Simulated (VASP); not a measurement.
# Si32W (a cell with a defect) in VASP: notebook, part 2 of 3

VASP 6.6.1. The steps go on from the part before.

### Step 4. Single point, LDA

INCAR reads:

```
PREC = Accurate ; ENCUT = 400
EDIFF = 1E-6 ; ISMEAR = -1
SIGMA = 0.01 ; LREAL = Auto
LASPH = True ; NELM = 120
ALGO = Normal ; ISIF = 2
LWAVE = False ; LCHARG = False
NBANDS = 93 ; GGA_COMPAT = False
```

KPOINTS reads:

```
Automatic mesh
0
Gamma
  1 1 1
  0.25 0.25 0.25
```

POSCAR reads:

```
Si32W
1.0
   -5.4697269702      5.4697269702      5.4697269702
    5.4697269702     -5.4697269702      5.4697269702
    5.4697269702      5.4697269702     -5.4697269702
Si W
32 1
Direct
    0.0018729765      0.0000564342      0.2497667382
   -0.0005160745      0.2485262288     -0.0010894314
   -0.0004806094      0.4989207095      0.7486335742
    0.0019466340      0.7496468274      0.5000498730
    0.2504637062      0.0001560511      0.0013538253
    0.2521499718      0.2504448659      0.7503777436
    0.2503899941      0.5012440277      0.5000628514
    0.2409110586      0.7402941231      0.2402110559
    0.5005055550      0.0000163347      0.7598290823
    0.5006695238      0.2599165521      0.5001174497
    0.5007250907      0.5013903862      0.2497134295
    0.5007633034      0.7498225213      0.0012949606
    0.7605730481      0.0001538152      0.5002466905
    0.7510540654      0.2504492472      0.2517599581
    0.7490682479      0.4988040611     -0.0011874456
    0.7510465049      0.7515972445      0.7503321130
    0.0063079283     -0.0000313840      0.5000874298
    0.0006640332      0.2500443555      0.2501151931
   -0.0050035965      0.4944082467     -0.0055166349
    0.0007909963      0.7501177302      0.7501393773
    0.2500844185      0.0001521784      0.2494773635
    0.2507028667      0.2501178799      0.0000911307
    0.2507196657      0.5001754911      0.7501123004
    0.2501478920      0.7494013859      0.5000909365
    0.5008038201      0.0002033993      0.0058275509
    0.5005522549      0.2506970792      0.7505916574
    0.5006953232      0.5057230347      0.4999979592
    0.5006489170      0.7495326857      0.2494082644
    0.7512840446      0.0001158519      0.7507438038
    0.7514005054      0.2506707358      0.5002175091
    0.7506624575      0.5000541950      0.2500779486
    0.7506972346      0.7500470968      0.0000074180
    0.5006602194      0.0000781451      0.5000863355
```

Potentials or basis: VASP PAW LDA potentials, release 64 (Si, W_sv).

Launch:

```sh
$ cat potpaw_LDA.64/Si/POTCAR potpaw_LDA.64/W_sv/POTCAR > POTCAR
$ mpirun -np 1 vasp_std > vasp.out
```

OUTCAR:

```text
PREC = Accurate
   ENCUT = 400
   EDIFF = 1E-6
   ISMEAR = -1
   LREAL = Auto
   LASPH = True
   NELM = 120
   ISIF = 2

 ion  position               nearest neighbor table
   1  0.002  0.000  0.250-  21 2.35  17 2.36  18 2.37  32 2.37
   2  0.999  0.249  0.999-  29 2.35  19 2.36  22 2.37  18 2.37
   3  1.000  0.499  0.749-  30 2.35  19 2.36  20 2.37  23 2.37
   4  0.002  0.750  0.500-  24 2.35  17 2.36  31 2.37  20 2.37
   5  0.250  0.000  0.001-  21 2.35  25 2.36  22 2.37  20 2.37
   6  0.252  0.250  0.750-  26 2.35  17 2.36  23 2.37  22 2.37
   7  0.250  0.501  0.500-  24 2.35  27 2.36  18 2.37  23 2.37
   8  0.241  0.740  0.240-  19 2.33  28 2.40  21 2.41  24 2.41  33 2.46
   9  0.501  0.000  0.760-  25 2.33  24 2.40  26 2.41  29 2.41  33 2.46
  10  0.501  0.260  0.500-  27 2.33  26 2.40  21 2.40  30 2.41  33 2.46
  11  0.501  0.501  0.250-  28 2.35  27 2.36  31 2.37  22 2.37
  12  0.501  0.750  0.001-  28 2.35  25 2.36  32 2.37  23 2.37
  13  0.761  0.000  0.500-  17 2.33  30 2.40  29 2.40  28 2.41  33 2.46
  14  0.751  0.250  0.252-  30 2.35  25 2.36  18 2.37  31 2.37
  15  0.749  0.499  0.999-  26 2.35  19 2.36  32 2.37  31 2.37
  16  0.751  0.752  0.750-  29 2.35  27 2.36  20 2.37  32 2.37
  17  0.006  1.000  0.500-  13 2.33   4 2.36   6 2.36   1 2.36
  18  0.001  0.250  0.250-   1 2.37   7 2.37  14 2.37   2 2.37
  19  0.995  0.494  0.994-   8 2.33  15 2.36   2 2.36   3 2.36
  20  0.001  0.750  0.750-   3 2.37  16 2.37   5 2.37   4 2.37
  21  0.250  0.000  0.249-   5 2.35   1 2.35  10 2.40   8 2.41  33 2.74
  22  0.251  0.250  0.000-   2 2.37   5 2.37   6 2.37  11 2.37
  23  0.251  0.500  0.750-   3 2.37  12 2.37   7 2.37   6 2.37
  24  0.250  0.749  0.500-   7 2.35   4 2.35   9 2.40   8 2.41  33 2.74
  25  0.501  0.000  0.006-   9 2.33  14 2.36   5 2.36  12 2.36
  26  0.501  0.251  0.751-   6 2.35  15 2.35  10 2.40   9 2.41  33 2.74
  27  0.501  0.506  0.500-  10 2.33   7 2.36  11 2.36  16 2.36
  28  0.501  0.750  0.249-  12 2.35  11 2.35   8 2.40  13 2.41  33 2.74
  29  0.751  0.000  0.751-   2 2.35  16 2.35  13 2.40   9 2.41  33 2.74
  30  0.751  0.251  0.500-   3 2.35  14 2.35  13 2.40  10 2.41  33 2.74
  31  0.751  0.500  0.250-  11 2.37   4 2.37  14 2.37  15 2.37
  32  0.751  0.750  0.000-  12 2.37  15 2.37  16 2.37   1 2.37
  33  0.501  0.000  0.500-   8 2.46   9 2.46  10 2.46  13 2.46  24 2.74  30 2.74  28 2.74  26 2.74
                            29 2.74  21 2.74

  LATTYP: Found a body centered cubic cell.
 ALAT       =    10.9394539404

  Lattice vectors:

 A1 = (  -5.4697269702,   5.4697269702,   5.4697269702)
 A2 = (   5.4697269702,  -5.4697269702,   5.4697269702)
 A3 = (   5.4697269702,   5.4697269702,  -5.4697269702)

Analysis of symmetry for initial positions (statically):
=====================================================================
 Subroutine PRICEL returns:
 Original cell was already a primitive cell.

 Routine SETGRP: Setting up the symmetry group for a
 body centered cubic supercell.

 Subroutine GETGRP returns: Found  1 space group operations
 (whereof  1 operations were pure point group operations)
 out of a pool of 48 trial point group operations.

The static configuration has the point symmetry C_1 .

Analysis of symmetry for dynamics (positions and initial velocities):
=====================================================================
 Subroutine PRICEL returns:
 Original cell was already a primitive cell.

 Routine SETGRP: Setting up the symmetry group for a
 body centered cubic supercell.

 Subroutine GETGRP returns: Found  1 space group operations
 (whereof  1 operations were pure point group operations)
 out of a pool of 48 trial point group operations.

[... 121 lines left out ...]
   number of dos      NEDOS =    301   number of ions     NIONS =     33
   total plane-waves  NPLWV = 262144
   dimension x,y,z NGX =    64 NGY =   64 NGZ =   64
   dimension x,y,z NGXF=   128 NGYF=  128 NGZF=  128
   ions per type =              32   1
   NGX,Y,Z   is equivalent  to a cutoff of  11.23, 11.23, 11.23 a.u.
   NGXF,Y,Z  is equivalent  to a cutoff of  22.46, 22.46, 22.46 a.u.
 SYSTEM =  unknown system
   PREC   = accura    normal or accurate (medium, high low for compatibility)
   ISTART =      0    job   : 0-new  1-cont  2-samecut
   ICHARG =      2    charge: 1-file 2-atom 10-const
   ISPIN  =      1    spin polarized calculation?
   LNONCOLLINEAR =      F non collinear calculations
   LSORBIT =      F    spin-orbit coupling
   LASPH  =      T    aspherical Exc in radial PAW
   ENCUT  =  400.0 eV  29.40 Ry    5.42 a.u.  15.45 15.45 15.45*2*pi/ulx,y,z
   NELM   =    120;   NELMIN=  2; NELMDL= -5     # of ELM steps
   EDIFF  = 0.1E-05   stopping-criterion for ELM
   LREAL  =      T    real-space projection
   EDIFFG = 0.1E-04   stopping-criterion for IOM
   NSW    =      0    number of steps for IOM
   IBRION =     -1    ionic relax: 0-MD 1-quasi-New 2-CG
   NFREE  =      0    steps in history (QN), initial steepest desc. (CG)
   ISIF   =      2    stress and relaxation
   ISYM   =      2    0-nonsym 1-usesym 2-fastsym
   POTIM  = 0.5000    time-step for ionic-motion
   TEBEG  =    0.0;   TEEND  =   0.0 temperature during run
   PSTRESS=    0.0 pullay stress
   NELECT =     142.0000    total number of electrons
   NUPDOWN=      -1.0000    fix difference up-down
   EMIN   =  10.00;   EMAX   =-10.00  energy-range for DOS
   EFERMI =   0.00;   METHOD = LEGACY
   ISMEAR =    -1;   SIGMA  =   0.01  broadening in eV -4-tet -1-fermi 0-gaus
   EFERMI_NEDOS =   21; number of points for ismear=-14 and -15
   IALGO  =     38    algorithm
   IMIX   =      4    mixing-type and parameters
     AMIX     =   0.40;   BMIX     =  1.00
     AMIX_MAG =   1.60;   BMIX_MAG =  1.00
  volume/ion in A,a.u.               =      19.84       133.86
  Fermi-wavevector in a.u.,A,eV,Ry     =   0.983676  1.858878 13.165242  0.967618
  Thomas-Fermi vector in A             =   2.114852
   LORBIT       =      0    0 simple, 1 ext, 2 COOP (PROOUT), +10 PAW based schemes
   GGA     = CA    functional components
   LHFCALC =     F    Hartree Fock is set to
   AEXX    =    0.0000 exact exchange contribution
   IVDW    =     0    specifies the selected vdW correction
   LEPSILON=     F    determine dielectric tensor
   LRPA    =     F    only Hartree local field effects (RPA)
 non-spin polarized calculation
  energy-cutoff  :      400.00
  volume of cell :      654.57
 maximum number of plane-waves:     11872
 NGX is ok and might be reduce to    64
   NGX = 31   NGY = 31   NGZ = 31

 number of electron     141.9999978 magnetization

 Free energy of the ion-electron system (eV)
  ---------------------------------------------------
  ext. energy  EPLUGINS =         0.00000000
  ---------------------------------------------------
  free energy    TOTEN  =      -199.28144841 eV

  energy without entropy =     -199.28144841  energy(sigma->0) =     -199.28144841

 E-fermi :   6.3100     XC(G=0):  -9.7178

 val. band max:        6.0336735946   @ k =   0.2500   0.2500   0.2500
 cond. band min:       6.6752642268   @ k =   0.2500   0.2500   0.2500
 fundamental gap:      0.6415906322
 Fermi energy:         6.3100464775

 k-point     1 :       0.2500    0.2500    0.2500
  band No.  band energies     occupation
      1     -66.9367      2.00000
      2     -31.5331      2.00000
      3     -31.5330      2.00000
      4     -31.5329      2.00000
      5      -5.5256      2.00000
      6      -5.1745      2.00000
[... 75 lines left out ...]
     82       7.5227      0.00000
     83       7.5229      0.00000
 [bands above 83 left out]

------------------------ aborting loop because EDIFF is reached ----------------------------------------

  FORCE on cell =-STRESS in cart. coord.  units (eV):
  Direction    XX          YY          ZZ          XY          YZ          ZX
  --------------------------------------------------------------------------------------
  -------------------------------------------------------------------------------------
  Total      -12.0326991    -12.0317765    -12.0320663     -0.0015370      0.0007543      0.0001216
  in kB      -29.4521296    -29.4498713    -29.4505806     -0.0037621      0.0018463      0.0002977
  external PRESSURE =     -29.4508605 kB  Pullay stress =       0.0000000 kB

 VOLUME and BASIS-vectors are now :
 -----------------------------------------------------------------------------
  energy-cutoff  :      400.00
  volume of cell :      654.57
      direct lattice vectors                 reciprocal lattice vectors
    -5.469726970  5.469726970  5.469726970     0.000000000  0.091412241  0.091412241
     5.469726970 -5.469726970  5.469726970     0.091412241  0.000000000  0.091412241
     5.469726970  5.469726970 -5.469726970     0.091412241  0.091412241  0.000000000

 POSITION                                       TOTAL-FORCE (eV/Angst)
 -----------------------------------------------------------------------------------
      1.35622      1.37609     -1.35560        -0.001944      0.008331     -0.001212
      1.35623      9.57130      1.36251        -0.001034     -0.008714     -0.002105
      1.35668      6.83296      4.10124        -0.002851     -0.001056     -0.009014
      6.82485     -1.35458      1.37587         0.002818      0.000734      0.007837
     -1.36171      1.37652      1.36342         0.002413      0.006912     -0.003375
      4.09503      4.11369     -1.35530        -0.007526      0.001176     -0.001933
[... 25 lines left out ...]
     -0.00352      0.00360      8.20862         0.000090      0.001815      0.001404
     -0.00271      5.47338      0.00357         0.003835     -0.004628     -0.003405
 -----------------------------------------------------------------------------------
    total drift:                               -0.010942      0.012219      0.012811

  FREE ENERGIE OF THE ION-ELECTRON SYSTEM (eV)
  ---------------------------------------------------
  free  energy   TOTEN  =      -199.2814484092 eV

  energy  without entropy=     -199.2814484092  energy(sigma->0) =     -199.28144841
```

Run time: 85 s. Hardware: 1 thread of Intel Xeon Platinum 8259CL at 2.50GHz (Skylake/Cascade Lake), shared host; peak memory 0.39 GiB.

Results:

```
Free energy            : -199.2814 eV
Pressure               : -2.9 GPa
Largest force          : 0.156 eV/Å
Band gap on the k mesh : 0.64 eV
```

Forces on the atoms (eV/Å):
```
Si  -0.002  0.008 -0.001
Si  -0.001 -0.009 -0.002
Si  -0.003 -0.001 -0.009
Si   0.003  0.001  0.008
Si   0.002  0.007 -0.003
Si  -0.008  0.001 -0.002
Si   0.003 -0.002  0.008
Si   0.091  0.088  0.088
Si  -0.090 -0.086  0.093
Si  -0.091  0.089 -0.088
Si   0.009 -0.002 -0.003
Si   0.008  0.001 -0.001
Si   0.085 -0.090 -0.089
Si   0.001  0.001 -0.006
Si  -0.009 -0.002 -0.003
Si   0.006 -0.009  0.002
Si   0.014 -0.017 -0.012
Si   0.000  0.001  0.002
Si   0.014  0.014  0.016
Si  -0.001 -0.002  0.002
Si  -0.001  0.101 -0.001
Si  -0.001  0.001  0.002
Si  -0.002  0.002 -0.001
Si   0.001 -0.002  0.099
Si  -0.016 -0.015  0.012
Si  -0.098  0.003  0.000
Si  -0.015  0.017 -0.012
Si   0.098  0.003  0.001
Si  -0.001 -0.097 -0.003
Si   0.002 -0.002 -0.097
Si  -0.002  0.001  0.003
Si   0.000  0.002  0.001
W    0.004 -0.005 -0.003
```

Levels at points of the mesh, in eV from the valence-band top:
```tsv
k point	band 67	band 68	band 69	band 70	band 71	band 72	band 73	band 74	band 75	band 76
(0.25, 0.25, 0.25)	-0.90	-0.90	0.00	0.00	0.00	0.64	0.64	0.95	1.24	1.24
```

Caveat: the k points lie up to 0.81 Å⁻¹ apart; spin-orbit coupling is left out, which moves the levels of the heavy elements.

(Part 2 of 3 ends here.)
